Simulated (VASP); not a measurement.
# TbSe (Fm-3m) in VASP: further runs, part 2 of 3

VASP 6.6.1. Earlier steps stand in the parts before.

### Step 4. Single point, LDA, collinear spin, ferromagnetic start

INCAR reads:

```
PREC     = Accurate       # precision mode
ENCUT    = 650            # plane-wave cutoff, eV
EDIFF    = 1E-6           # SCF threshold, eV
ISMEAR   = 0              # smearing method
SIGMA    = 0.05           # smearing width, eV
LREAL    = F              # projectors in reciprocal space
LASPH    = T              # aspherical terms in the spheres
NELM     = 100            # most SCF steps
ALGO     = Normal         # electronic algorithm
ISIF     = 2              # what is computed and relaxed
LWAVE    = F              # write WAVECAR
LCHARG   = F              # write CHGCAR
ISPIN    = 2              # spin polarisation
MAGMOM   = 6 0            # initial moments
LORBIT   = 11             # projections on sites
LMAXMIX  = 6              # l up to which the mixer works
GGA      = CA             # functional
ADDGRID  = F
```

KPOINTS reads:

```
Automatic mesh
0
Gamma
  5 5 5
```

POSCAR reads:

```
TbSe
1.0
    0.0000000000      2.8705000000      2.8705000000
    2.8705000000      0.0000000000      2.8705000000
    2.8705000000      2.8705000000      0.0000000000
Tb Se
1 1
Direct
    0.0000000000      0.0000000000      0.0000000000
    0.5000000000      0.5000000000      0.5000000000
```

Potentials or basis: VASP PAW PBE potentials, release 64 (Tb, Se).

Run with:

```sh
$ cat potpaw_PBE.64/Tb/POTCAR potpaw_PBE.64/Se/POTCAR > POTCAR
$ mpirun -np 1 vasp_std > vasp.out
```

OUTCAR:

```text
PREC = Accurate
   ENCUT = 650
   EDIFF = 1E-6
   ISMEAR = 0
   LREAL = F
   LASPH = T
   NELM = 100
   ISIF = 2
   ISPIN = 2
   LORBIT = 11
   GGA = CA

 Found     10 irreducible k-points:

 Following reciprocal coordinates:
            Coordinates               Weight
  0.000000  0.000000  0.000000      1.000000
  0.200000  0.000000  0.000000      8.000000
  0.400000  0.000000  0.000000      8.000000
  0.200000  0.200000  0.000000      6.000000
  0.400000  0.200000  0.000000     24.000000
 -0.400000  0.200000  0.000000     24.000000
   k-points           NKPTS =     10   k-points in BZ     NKDIM =     10   number of bands    NBANDS=     19
   number of dos      NEDOS =    301   number of ions     NIONS =      2
   total plane-waves  NPLWV =  46656
   dimension x,y,z NGX =    36 NGY =   36 NGZ =   36
   dimension x,y,z NGXF=    72 NGYF=   72 NGZF=   72
   ions per type =               1   1
   NGX,Y,Z   is equivalent  to a cutoff of  14.74, 14.74, 14.74 a.u.
   NGXF,Y,Z  is equivalent  to a cutoff of  29.49, 29.49, 29.49 a.u.
 SYSTEM =  unknown system
   PREC   = accura    normal or accurate (medium, high low for compatibility)
   ISTART =      0    job   : 0-new  1-cont  2-samecut
   ICHARG =      2    charge: 1-file 2-atom 10-const
   ISPIN  =      2    spin polarized calculation?
   LNONCOLLINEAR =      F non collinear calculations
   LSORBIT =      F    spin-orbit coupling
   LASPH  =      T    aspherical Exc in radial PAW
   ENCUT  =  650.0 eV  47.77 Ry    6.91 a.u.   8.44  8.44  8.44*2*pi/ulx,y,z
   NELM   =    100;   NELMIN=  2; NELMDL= -5     # of ELM steps
   EDIFF  = 0.1E-05   stopping-criterion for ELM
[... 8 lines left out ...]
   TEBEG  =    0.0;   TEEND  =   0.0 temperature during run
   PSTRESS=    0.0 pullay stress
   NELECT =      25.0000    total number of electrons
   NUPDOWN=      -1.0000    fix difference up-down
   EMIN   =  10.00;   EMAX   =-10.00  energy-range for DOS
   EFERMI =   0.00;   METHOD = LEGACY
   ISMEAR =     0;   SIGMA  =   0.05  broadening in eV -4-tet -1-fermi 0-gaus
   EFERMI_NEDOS =   21; number of points for ismear=-14 and -15
   IALGO  =     38    algorithm
   IMIX   =      4    mixing-type and parameters
     AMIX     =   0.40;   BMIX     =  1.00
     AMIX_MAG =   1.60;   BMIX_MAG =  1.00
  volume/ion in A,a.u.               =      23.65       159.61
  Fermi-wavevector in a.u.,A,eV,Ry     =   1.323591  2.501225 23.835969  1.751894
  Thomas-Fermi vector in A             =   2.453188
   LORBIT       =     11    0 simple, 1 ext, 2 COOP (PROOUT), +10 PAW based schemes
[... 22 lines left out ...]

  energy without entropy =      -17.81060330  energy(sigma->0) =      -17.82232997

 E-fermi :   4.9410     XC(G=0): -10.8506

 val. band max:        4.9341366541   @ k =   0.4000   0.2000   0.0000
 cond. band min:       4.9440293918   @ k =  -0.4000   0.2000   0.0000
 fundamental gap:      0.0098927377
 Fermi energy:         4.9410382606

 spin component 1

 k-point     1 :       0.0000    0.0000    0.0000
  band No.  band energies     occupation
      1     -40.9502      1.00000
      2     -17.7591      1.00000
      3     -17.7591      1.00000
      4     -17.7591      1.00000
      5      -9.7240      1.00000
      6       0.7002      1.00000
[... 109 lines left out ...]
      6      -0.9157      1.00000
[... 11 lines left out ...]
     18       7.8081      0.00000
     19       9.1588      0.00000

 [... further k-points ...]

 spin component 2

 k-point     1 :       0.0000    0.0000    0.0000
  band No.  band energies     occupation
      1     -38.6812      1.00000
      2     -16.1127      1.00000
      3     -16.1127      1.00000
      4     -16.1127      1.00000
      5      -9.6965      1.00000
      6       2.2107      1.00000
[... 109 lines left out ...]
      6      -0.7967      1.00000
[... 11 lines left out ...]
     18       8.3893      0.00000
     19       9.6833      0.00000

 [... further k-points ...]
[... 5 lines left out ...]
  --------------------------------------------------------------------------------------
  -------------------------------------------------------------------------------------
  Total       -0.8223575     -0.8223575     -0.8223575      0.0000000      0.0000000      0.0000000
  in kB      -27.8527833    -27.8527833    -27.8527833      0.0000000      0.0000000      0.0000000
  external PRESSURE =     -27.8527833 kB  Pullay stress =       0.0000000 kB

 VOLUME and BASIS-vectors are now :
 -----------------------------------------------------------------------------
  energy-cutoff  :      650.00
  volume of cell :       47.30
      direct lattice vectors                 reciprocal lattice vectors
     0.000000000  2.870500000  2.870500000    -0.174185682  0.174185682  0.174185682
     2.870500000  0.000000000  2.870500000     0.174185682 -0.174185682  0.174185682
     2.870500000  2.870500000  0.000000000     0.174185682  0.174185682 -0.174185682

 POSITION                                       TOTAL-FORCE (eV/Angst)
 -----------------------------------------------------------------------------------
      0.00000      0.00000      0.00000         0.000000     -0.000000     -0.000000
      2.87050      2.87050      2.87050         0.000000      0.000000      0.000000
 -----------------------------------------------------------------------------------
    total drift:                               -0.000000      0.000000      0.000000

  FREE ENERGIE OF THE ION-ELECTRON SYSTEM (eV)
  ---------------------------------------------------
  free  energy   TOTEN  =       -17.8340566479 eV

  energy  without entropy=      -17.8106032961  energy(sigma->0) =      -17.82232997

 total charge

# of ion       s       p       d       f       tot
--------------------------------------------------
    1        2.020   5.621   0.497   8.222  16.360
    2        1.437   2.471   0.041   0.000   3.949
--------------------------------------------------
tot          3.457   8.092   0.537   8.222  20.309

 magnetization (x)

# of ion       s       p       d       f       tot
--------------------------------------------------
    1       -0.003  -0.046   0.031   5.564   5.545
    2       -0.002  -0.010  -0.003   0.000  -0.015
--------------------------------------------------
tot         -0.005  -0.057   0.028   5.564   5.530
```

OSZICAR:

```text
N       E                     dE             d eps       ncg     rms          rms(c)
DAV:   1     0.154796346948E+03    0.15480E+03   -0.10752E+04   944   0.708E+03
DAV:   2     0.116241033405E+02   -0.14317E+03   -0.13094E+03  1010   0.428E+02
[... 28 lines left out ...]
DAV:  31    -0.178340076032E+02   -0.21885E-04   -0.21114E-04  1424   0.433E-01    0.639E-02
DAV:  32    -0.178340365834E+02   -0.28980E-04   -0.20541E-04  1426   0.292E-01    0.212E-01
DAV:  33    -0.178340477539E+02   -0.11171E-04   -0.37453E-05  1061   0.149E-01    0.207E-01
DAV:  34    -0.178340520161E+02   -0.42622E-05   -0.13797E-04  1130   0.286E-01    0.155E-01
DAV:  35    -0.178340560473E+02   -0.40312E-05   -0.64174E-06  1012   0.511E-02    0.147E-01
DAV:  36    -0.178340566479E+02   -0.60054E-06   -0.13974E-06   517   0.303E-02
   1 F= -.17834057E+02 E0= -.17822330E+02  d E =-.234534E-01  mag=     5.6068
```

stdout:

```text
POSCAR found type information on POSCAR TbSe
 POSCAR found :  2 types and       2 ions
 scaLAPACK will be used
 -----------------------------------------------------------------------------
|                                                                             |
|                                                                             |
|     You enforced a specific xc type in the INCAR file but a different       |
|     I HOPE YOU KNOW WHAT YOU ARE DOING!                                     |
|                                                                             |
 -----------------------------------------------------------------------------

 LDA part: xc-table for (Slater(with rela. corr.)+CA(PZ))
 , standard interpolation
 POSCAR, INCAR and KPOINTS ok, starting setup
 FFT: planning ... GRIDC
 FFT: planning ... GRID_SOFT
 FFT: planning ... GRID
 WAVECAR not read
 entering main loop
```

Run time: 36 s. Hardware: 1 thread of Intel Xeon 6975P-C (Granite Rapids), shared host; peak memory 0.21 GiB.

These settings aren't checked as converged: the numbers below hold their error.

Results:

```yaml
Free_energy: -17.8341 eV
Pressure: -2.8 GPa
Band_gap_on_the_k_mesh: none (metal or under the smearing width)
Net_moment: 5.61 μB per cell
Site_moments: Tb +5.54; Se -0.01 μB
Valence_electrons_inside_the_program's_atomic_spheres: Tb 16.36; Se 3.95
```

Caveat: the k mesh is coarse (spacing up to 0.38 Å⁻¹), so the values aren't converged; the magnetic or orbital state may not be the lowest; the PAW data sets were made with another functional, which shifts forces and pressure a little; spin-orbit coupling is left out, which moves the levels of the heavy elements; without U or exact exchange the f levels are misplaced, which can shift volumes.

### Step 5. Single point, LDA, collinear spin, ferromagnetic start

Changes to INCAR since step 4:

```diff
@@ -1,3 +1,3 @@
 PREC     = Accurate       # precision mode
-ENCUT    = 650            # plane-wave cutoff, eV
+ENCUT    = 460            # plane-wave cutoff, eV
 EDIFF    = 1E-6           # SCF threshold, eV
```

KPOINTS reads:

```
Automatic mesh
0
Gamma
  6 6 6
```

POSCAR is that of step 4.

Run with:

```sh
$ cat potpaw_PBE.64/Tb/POTCAR potpaw_PBE.64/Se/POTCAR > POTCAR
$ mpirun -np 1 vasp_std > vasp.out
```

Wall time 25 s (1 thread of Intel Xeon 6975P-C (Granite Rapids), shared host); peak memory 0.17 GiB.

The run converged, but some of its settings lie outside the range that counts as converged, so its numbers aren't taken as properties of the crystal.

Results:

```yaml
Free_energy: -17.8359 eV
Pressure: -3.1 GPa
Band_gap_on_the_k_mesh: none (metal or under the smearing width)
Net_moment: 5.58 μB per cell
Site_moments: Tb +5.53; Se -0.02 μB
Valence_electrons_inside_the_program's_atomic_spheres: Tb 16.36; Se 3.95
```

Caveat: the magnetic or orbital state may not be the lowest; the PAW data sets were made with another functional, which shifts forces and pressure a little; spin-orbit coupling is left out, which moves the levels of the heavy elements; without U or exact exchange the f levels are misplaced, which can shift volumes.

(Part 2 of 3 ends here.)
